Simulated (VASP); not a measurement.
# Li3Au (Fm-3m) in VASP: further runs

The runs below take Li3Au through single point, with PBEsol.

Everything below comes from runs of VASP 6.6.1. Logs are shortened: lines on timing, memory, paths and dates and some standing lists are left out, and cuts for length are marked.

## (1) The cell of the first run

It takes space group Fm-3m (No. 225, cubic). Conventional cell: a = 6.173 Å, b = 6.173 Å, c = 6.173 Å, α = 90.00°, β = 90.00°, γ = 90.00°. Li (site symmetry -43m) has 10 Li at 2.67 to 3.09 Å and 4 Au at 2.67 Å within 3.5 Å. Within 3.5 Å of Li (site symmetry m-3m) lie 8 Li at 2.67 Å and 6 Au at 3.09 Å. Au (site symmetry m-3m) has 14 Li at 2.67 to 3.09 Å within 3.5 Å.

## (2) Single point, PBEsol (strained)

Input file INCAR:

```
PREC = Accurate
ENCUT = 520
EDIFF = 1E-6
ISMEAR = 0
SIGMA = 0.1
LREAL = F
LASPH = T
NELM = 60
ALGO = Normal
ISIF = 2
LWAVE = F
LCHARG = F
GGA = PS
NBANDS = 18
```

Input file KPOINTS:

```
Automatic mesh
0
Gamma
  12 12 12
```

Input file POSCAR:

```
Li3Au
1.0
    0.0000000000      3.0864675200      3.0864675200
    3.0864675200      0.0000000000      3.0864675200
    3.0864675200      3.0864675200      0.0000000000
Li Au
3 1
Direct
    0.2500000000      0.2500000000      0.2500000000
    0.7500000000      0.7500000000      0.7500000000
    0.5000000000      0.5000000000      0.5000000000
    0.0000000000      0.0000000000      0.0000000000
```

Potentials or basis: VASP PAW PBE potentials, release 64 (Li_sv, Au).

Launch:

```
cat potpaw_PBE.64/Li_sv/POTCAR potpaw_PBE.64/Au/POTCAR > POTCAR
mpirun -np 1 vasp_std > vasp.out
```

OUTCAR:

```text
PREC = Accurate
   ENCUT = 520
   EDIFF = 1E-6
   ISMEAR = 0
   LREAL = F
   LASPH = T
   NELM = 60
   ISIF = 2
   GGA = PS

 ion  position               nearest neighbor table
   1  0.250  0.250  0.250-   4 2.67   4 2.67   4 2.67   4 2.67
   2  0.750  0.750  0.750-   4 2.67   4 2.67   4 2.67   4 2.67
   3  0.500  0.500  0.500-   4 3.09   4 3.09   4 3.09   4 3.09   4 3.09   4 3.09
   4  0.000  0.000  0.000-   1 2.67   2 2.67   2 2.67   2 2.67   2 2.67   1 2.67   1 2.67   1 2.67
                             3 3.09   3 3.09   3 3.09   3 3.09   3 3.09   3 3.09

  LATTYP: Found a face centered cubic cell.
 ALAT       =     6.1729350400

  Lattice vectors:

 A1 = (   0.0000000000,   3.0864675200,   3.0864675200)
 A2 = (   3.0864675200,   0.0000000000,   3.0864675200)
 A3 = (   3.0864675200,   3.0864675200,   0.0000000000)

Analysis of symmetry for initial positions (statically):
=====================================================================
 Subroutine PRICEL returns:
 Original cell was already a primitive cell.

 Routine SETGRP: Setting up the symmetry group for a
 face centered cubic supercell.

 Subroutine GETGRP returns: Found 48 space group operations
 (whereof 48 operations were pure point group operations)
 out of a pool of 48 trial point group operations.

The static configuration has the point symmetry O_h .

Analysis of symmetry for dynamics (positions and initial velocities):
=====================================================================
 Subroutine PRICEL returns:
 Original cell was already a primitive cell.

 Routine SETGRP: Setting up the symmetry group for a
 face centered cubic supercell.

 Subroutine GETGRP returns: Found 48 space group operations
 (whereof 48 operations were pure point group operations)
 out of a pool of 48 trial point group operations.

The dynamic configuration has the point symmetry O_h .

 Subroutine INISYM returns: Found 48 space group operations
 (whereof 48 operations are pure point group operations),
 and found     1 'primitive' translations

----------------------------------------------------------------------------------------

                                     Primitive cell

  volume of cell :      58.8051

  direct lattice vectors                    reciprocal lattice vectors
     0.000000000  3.086467520  3.086467520    -0.161997493  0.161997493  0.161997493
     3.086467520  0.000000000  3.086467520     0.161997493 -0.161997493  0.161997493
     3.086467520  3.086467520  0.000000000     0.161997493  0.161997493 -0.161997493

  length of vectors
     4.364924227  4.364924227  4.364924227     0.280587888  0.280587888  0.280587888

  position of ions in fractional coordinates (direct lattice)
     0.250000000  0.250000000  0.250000000
     0.750000000  0.750000000  0.750000000
     0.500000000  0.500000000  0.500000000
     0.000000000  0.000000000  0.000000000

  ion indices of the primitive-cell ions
   primitive index   ion index
                 1           1
                 2           2
                 3           3
                 4           4

----------------------------------------------------------------------------------------

 KPOINTS: Automatic mesh

Automatic generation of k-mesh.
 Grid dimensions read from file:
 generate k-points for:   12   12   12

 Generating k-lattice:

  Cartesian coordinates                     Fractional coordinates (reciprocal lattice)
    -0.013499791  0.013499791  0.013499791     0.083333333  0.000000000  0.000000000
     0.013499791 -0.013499791  0.013499791     0.000000000  0.083333333  0.000000000
     0.013499791  0.013499791 -0.013499791     0.000000000  0.000000000  0.083333333

  Length of vectors
     0.023382324  0.023382324  0.023382324

  Shift w.r.t. Gamma in fractional coordinates (k-lattice)
     0.000000000  0.000000000  0.000000000

 Subroutine IBZKPT returns following result:
 ===========================================

 Found     72 irreducible k-points:

 Following reciprocal coordinates:
            Coordinates               Weight
  0.000000  0.000000  0.000000      1.000000
  0.083333  0.000000  0.000000      8.000000
  0.166667  0.000000  0.000000      8.000000
  0.250000  0.000000  0.000000      8.000000
  0.333333  0.000000  0.000000      8.000000
  0.416667  0.000000  0.000000      8.000000
[... 16 lines left out ...]
  0.500000  0.166667  0.000000     24.000000
 -0.416667  0.166667  0.000000     24.000000
 [... further k-points ...]
   k-points           NKPTS =     72   k-points in BZ     NKDIM =     72   number of bands    NBANDS=     18
   number of dos      NEDOS =    301   number of ions     NIONS =      4
   total plane-waves  NPLWV =  32768
   dimension x,y,z NGX =    32 NGY =   32 NGZ =   32
   dimension x,y,z NGXF=    64 NGYF=   64 NGZF=   64
   ions per type =               3   1
   NGX,Y,Z   is equivalent  to a cutoff of  12.19, 12.19, 12.19 a.u.
   NGXF,Y,Z  is equivalent  to a cutoff of  24.38, 24.38, 24.38 a.u.
 SYSTEM =  unknown system
   PREC   = accura    normal or accurate (medium, high low for compatibility)
   ISTART =      0    job   : 0-new  1-cont  2-samecut
   ICHARG =      2    charge: 1-file 2-atom 10-const
   ISPIN  =      1    spin polarized calculation?
   LNONCOLLINEAR =      F non collinear calculations
   LSORBIT =      F    spin-orbit coupling
   LASPH  =      T    aspherical Exc in radial PAW
   ENCUT  =  520.0 eV  38.22 Ry    6.18 a.u.   8.12  8.12  8.12*2*pi/ulx,y,z
   NELM   =     60;   NELMIN=  2; NELMDL= -5     # of ELM steps
   EDIFF  = 0.1E-05   stopping-criterion for ELM
   LREAL  =      F    real-space projection
   EDIFFG = 0.1E-04   stopping-criterion for IOM
   NSW    =      0    number of steps for IOM
   IBRION =     -1    ionic relax: 0-MD 1-quasi-New 2-CG
   NFREE  =      0    steps in history (QN), initial steepest desc. (CG)
   ISIF   =      2    stress and relaxation
   ISYM   =      2    0-nonsym 1-usesym 2-fastsym
   POTIM  = 0.5000    time-step for ionic-motion
   TEBEG  =    0.0;   TEEND  =   0.0 temperature during run
   PSTRESS=    0.0 pullay stress
   NELECT =      20.0000    total number of electrons
   NUPDOWN=      -1.0000    fix difference up-down
   EMIN   =  10.00;   EMAX   =-10.00  energy-range for DOS
   EFERMI =   0.00;   METHOD = LEGACY
   ISMEAR =     0;   SIGMA  =   0.10  broadening in eV -4-tet -1-fermi 0-gaus
   EFERMI_NEDOS =   21; number of points for ismear=-14 and -15
   IALGO  =     38    algorithm
   IMIX   =      4    mixing-type and parameters
     AMIX     =   0.40;   BMIX     =  1.00
     AMIX_MAG =   1.60;   BMIX_MAG =  1.00
  volume/ion in A,a.u.               =      14.70        99.21
  Fermi-wavevector in a.u.,A,eV,Ry     =   1.142737  2.159461 17.767152  1.305849
  Thomas-Fermi vector in A             =   2.279435
   LORBIT       =      0    0 simple, 1 ext, 2 COOP (PROOUT), +10 PAW based schemes
   GGA     = PS    functional components
   LHFCALC =     F    Hartree Fock is set to
   AEXX    =    0.0000 exact exchange contribution
   IVDW    =     0    specifies the selected vdW correction
   LEPSILON=     F    determine dielectric tensor
   LRPA    =     F    only Hartree local field effects (RPA)
 non-spin polarized calculation
 Gauss-broadening in eV      SIGMA  =   0.10
  energy-cutoff  :      520.00
  volume of cell :       58.81
 maximum number of plane-waves:      1604
   NGX = 17   NGY = 17   NGZ = 17

 number of electron      19.9999963 magnetization

 Free energy of the ion-electron system (eV)
  ---------------------------------------------------
  ext. energy  EPLUGINS =         0.00000000
  ---------------------------------------------------
  free energy    TOTEN  =       -11.29757775 eV

  energy without entropy =      -11.29165920  energy(sigma->0) =      -11.29461848

 E-fermi :   3.9484     XC(G=0):  -9.4310

 val. band max:        3.9393444193   @ k =   0.4167   0.3333   0.0833
 cond. band min:       3.9522107710   @ k =  -0.4167   0.5000   0.0833
 fundamental gap:      0.0128663517
 Fermi energy:         3.9484099315

 k-point     1 :       0.0000    0.0000    0.0000
  band No.  band energies     occupation
      1     -41.7131      2.00000
      2     -41.1410      2.00000
      3     -41.1244      2.00000
      4      -2.2316      2.00000
      5      -0.7061      2.00000
      6      -0.7061      2.00000
[... 10 lines left out ...]
     17      10.8991      0.00000
     18      10.8991      0.00000

 k-point     2 :       0.0833    0.0000    0.0000
  band No.  band energies     occupation
      1     -41.7129      2.00000
      2     -41.1410      2.00000
      3     -41.1244      2.00000
      4      -2.1677      2.00000
      5      -0.6997      2.00000
      6      -0.6904      2.00000
[... 10 lines left out ...]
     17      10.7719      0.00000
     18      11.0360      0.00000

 k-point     3 :       0.1667    0.0000    0.0000
  band No.  band energies     occupation
      1     -41.7125      2.00000
      2     -41.1403      2.00000
      3     -41.1253      2.00000
      4      -1.9837      2.00000
      5      -0.6735      2.00000
      6      -0.6547      2.00000
[... 10 lines left out ...]
     17      11.0839      0.00000
     18      11.2447      0.00000

 k-point     4 :       0.2500    0.0000    0.0000
  band No.  band energies     occupation
      1     -41.7119      2.00000
      2     -41.1392      2.00000
      3     -41.1269      2.00000
      4      -1.7110      2.00000
      5      -0.6306      2.00000
      6      -0.6306      2.00000
[... 375 lines left out ...]
      4      -1.1663      2.00000
      5      -0.6345      2.00000
      6      -0.5443      2.00000
[... 10 lines left out ...]
     17      13.1613      0.00000
     18      15.2194      0.00000

 k-point    23 :       0.5000    0.1667    0.0000
  band No.  band energies     occupation
      1     -41.7107      2.00000
      2     -41.1350      2.00000
      3     -41.1320      2.00000
      4      -1.0439      2.00000
      5      -0.6593      2.00000
      6      -0.5598      2.00000
[... 10 lines left out ...]
     17      13.6676      0.00000
     18      15.1331      0.00000

 k-point    24 :      -0.4167    0.1667    0.0000
  band No.  band energies     occupation
      1     -41.7106      2.00000
      2     -41.1341      2.00000
      3     -41.1328      2.00000
      4      -1.0220      2.00000
      5      -0.6636      2.00000
      6      -0.5651      2.00000
[... 10 lines left out ...]
     17      13.7237      0.00000
     18      14.5923      0.00000

 [... further k-points ...]
[... 5 lines left out ...]
  --------------------------------------------------------------------------------------
  -------------------------------------------------------------------------------------
  Total        0.2586423      0.2586423      0.2586423     -0.0000000      0.0000000      0.0000000
  in kB        7.0468509      7.0468509      7.0468509     -0.0000000      0.0000000      0.0000000
  external PRESSURE =       7.0468509 kB  Pullay stress =       0.0000000 kB

 VOLUME and BASIS-vectors are now :
 -----------------------------------------------------------------------------
  energy-cutoff  :      520.00
  volume of cell :       58.81
      direct lattice vectors                 reciprocal lattice vectors
     0.000000000  3.086467520  3.086467520    -0.161997493  0.161997493  0.161997493
     3.086467520  0.000000000  3.086467520     0.161997493 -0.161997493  0.161997493
     3.086467520  3.086467520  0.000000000     0.161997493  0.161997493 -0.161997493

 POSITION                                       TOTAL-FORCE (eV/Angst)
 -----------------------------------------------------------------------------------
      1.54323      1.54323      1.54323        -0.000000     -0.000000     -0.000000
      4.62970      4.62970      4.62970         0.000000      0.000000      0.000000
      3.08647      3.08647      3.08647         0.000000     -0.000000     -0.000000
      0.00000      0.00000      0.00000         0.000000     -0.000000      0.000000
 -----------------------------------------------------------------------------------
    total drift:                                0.000000     -0.000000      0.000000

  FREE ENERGIE OF THE ION-ELECTRON SYSTEM (eV)
  ---------------------------------------------------
  free  energy   TOTEN  =       -11.2975777482 eV

  energy  without entropy=      -11.2916592021  energy(sigma->0) =      -11.29461848
```

Run time: 45 s. Hardware: 1 thread of Intel Xeon Platinum 8259CL at 2.50GHz (Skylake/Cascade Lake), shared host; peak memory 0.21 GiB.

Results:

- Free energy: -11.2976 eV
- Band gap on the k mesh: zero (bands 10 and 11 overlap by 4.77 eV)

Levels at points of the mesh, in eV from the Fermi level:
| k point | band 7 | band 8 | band 9 | band 10 | band 11 | band 12 | band 13 | band 14 |
| --- | --- | --- | --- | --- | --- | --- | --- | --- |
| (0.00, 0.00, 0.00) | -4.65 | -4.25 | -4.25 | 4.09 | 4.09 | 4.09 | 6.07 | 6.07 |
| (0.50, 0.00, 0.00) | -4.13 | -4.13 | -3.69 | -2.17 | 3.06 | 3.06 | 4.67 | 4.67 |
| (0.50, 0.50, 0.00) | -4.13 | -4.08 | -3.21 | -1.42 | -0.02 | -0.02 | 4.14 | 6.66 |

Caveat: the cell differs from its parent crystal (strained); the cutoff is under 1.25 times the usual one of these potentials, so pressure, stress and relaxed cells hold a basis-set (Pulay) error; the PAW data sets were made with another functional, which shifts forces and pressure a little; spin-orbit coupling is left out, which moves the levels of the heavy elements.

## (3) Single point, PBEsol (strained)

Input file INCAR:

```
PREC     = Accurate       # precision mode
ENCUT    = 520            # plane-wave cutoff, eV
EDIFF    = 1E-7           # SCF threshold, eV
ISMEAR   = 0              # smearing method
SIGMA    = 0.1            # smearing width, eV
LREAL    = F              # projectors in reciprocal space
LASPH    = T              # aspherical terms in the spheres
NELM     = 80             # most SCF steps
ALGO     = Normal         # electronic algorithm
ISIF     = 2              # what is computed and relaxed
LWAVE    = F              # write WAVECAR
LCHARG   = F              # write CHGCAR
GGA      = PS             # functional
NBANDS   = 18             # bands
```

Input file KPOINTS:

```
regular mesh
0
Gamma
  12 12 12
```

Input file POSCAR:

```
Li3Au
1.0
    0.0000000000      3.1412634100      3.1412634100
    3.1412634100      0.0000000000      3.1412634100
    3.1412634100      3.1412634100      0.0000000000
Li Au
3 1
Direct
    0.2500000000      0.2500000000      0.2500000000
    0.7500000000      0.7500000000      0.7500000000
    0.5000000000      0.5000000000      0.5000000000
    0.0000000000      0.0000000000      0.0000000000
```

Potentials or basis: VASP PAW PBE potentials, release 64 (Li_sv, Au).

Launch:

```
cat potpaw_PBE.64/Li_sv/POTCAR potpaw_PBE.64/Au/POTCAR > POTCAR
mpirun -np 1 vasp_std > vasp.out
```

Wall time 76 s (1 thread of Intel Xeon Platinum 8259CL at 2.50GHz (Skylake/Cascade Lake), shared host); peak memory 0.24 GiB.

Results (log left out):

| Quantity | Value |
| --- | --- |
| Free energy | -11.2956 eV |
| Band gap on the k mesh | zero (bands 10 and 11 overlap by 4.63 eV) |

Levels at points of the mesh, in eV from the Fermi level:
```csv
k point,band 7,band 8,band 9,band 10,band 11,band 12,band 13,band 14
"(0.00, 0.00, 0.00)",-4.51,-4.14,-4.14,3.98,3.98,3.98,5.83,5.83
"(0.50, 0.00, 0.00)",-4.03,-4.03,-3.63,-2.11,2.98,2.98,4.49,4.49
"(0.50, 0.50, 0.00)",-4.03,-3.99,-3.17,-1.38,0.03,0.03,3.85,6.30
```

Caveat: the cell differs from its parent crystal (strained); the cutoff is under 1.25 times the usual one of these potentials, so pressure, stress and relaxed cells hold a basis-set (Pulay) error; the PAW data sets were made with another functional, which shifts forces and pressure a little; spin-orbit coupling is left out, which moves the levels of the heavy elements.

## (4) Single point, PBEsol (strained)

Input file INCAR:

```
SYSTEM = Li3Au
ALGO = Normal
EDIFF = 1E-6
ENCUT = 520
GGA = PS
ISIF = 2
ISMEAR = 0
LASPH = .TRUE.
LCHARG = .FALSE.
LREAL = .FALSE.
LWAVE = .FALSE.
NBANDS = 18
NELM = 60
PREC = Accurate
SIGMA = 0.1
```

Input file KPOINTS:

```
k-points
0
G
  12 12 12
  0 0 0
```

Input file POSCAR:

```
Li3Au
1.0
    0.0000000000      3.1687716400      3.1687716400
    3.1687716400      0.0000000000      3.1687716400
    3.1687716400      3.1687716400      0.0000000000
Li Au
3 1
Direct
    0.2500000000      0.2500000000      0.2500000000
    0.7500000000      0.7500000000      0.7500000000
    0.5000000000      0.5000000000      0.5000000000
    0.0000000000      0.0000000000      0.0000000000
```

Launch:

```
cat potpaw_PBE.64/Li_sv/POTCAR potpaw_PBE.64/Au/POTCAR > POTCAR
mpirun -np 1 vasp_std > vasp.out
```

Run time: 58 s. Hardware: 1 thread of Intel Xeon Platinum 8259CL at 2.50GHz (Skylake/Cascade Lake), shared host; peak memory 0.24 GiB.

It converged, with:

```
Free energy            : -11.2810 eV
Band gap on the k mesh : zero (bands 10 and 11 overlap by 4.57 eV)
```

Levels at points of the mesh, in eV from the Fermi level:
```tsv
k point	band 8	band 9	band 10	band 11	band 12	band 13
(0.00, 0.00, 0.00)	-4.09	-4.09	3.92	3.92	3.92	5.72
(0.50, 0.00, 0.00)	-3.99	-3.60	-2.08	2.94	2.94	4.40
(0.50, 0.50, 0.00)	-3.94	-3.15	-1.36	0.05	0.05	3.72
```

Caveat: the cell differs from its parent crystal (strained); the cutoff is under 1.25 times the usual one of these potentials, so pressure, stress and relaxed cells hold a basis-set (Pulay) error; the PAW data sets were made with another functional, which shifts forces and pressure a little; spin-orbit coupling is left out, which moves the levels of the heavy elements.

## (5) The runs side by side

```tsv
cell	gap on the mesh (eV)
a = 4.365 Å, angles 60.0°, 4 atoms	none
a = 4.442 Å, angles 60.0°, 4 atoms	none
a = 4.481 Å, angles 60.0°, 4 atoms	none
```

Alike in all rows: task single point; level PBEsol; potentials or basis VASP PAW PBE potentials, release 64 (Li_sv, Au); no spin polarisation; k mesh 12 × 12 × 12; cutoff (eV) 520; smearing gaussian 0.1 eV.

Caveats: the cutoff is under 1.25 times the usual one of these potentials, so pressure, stress and relaxed cells hold a basis-set (Pulay) error; the PAW data sets were made with another functional, which shifts forces and pressure a little; spin-orbit coupling is left out, which moves the levels of the heavy elements.

Total energies depend on the potentials used, so only differences within one code and one set of settings carry meaning.

The gap in the log of VASP goes by the Fermi energy; the results here count the filled bands.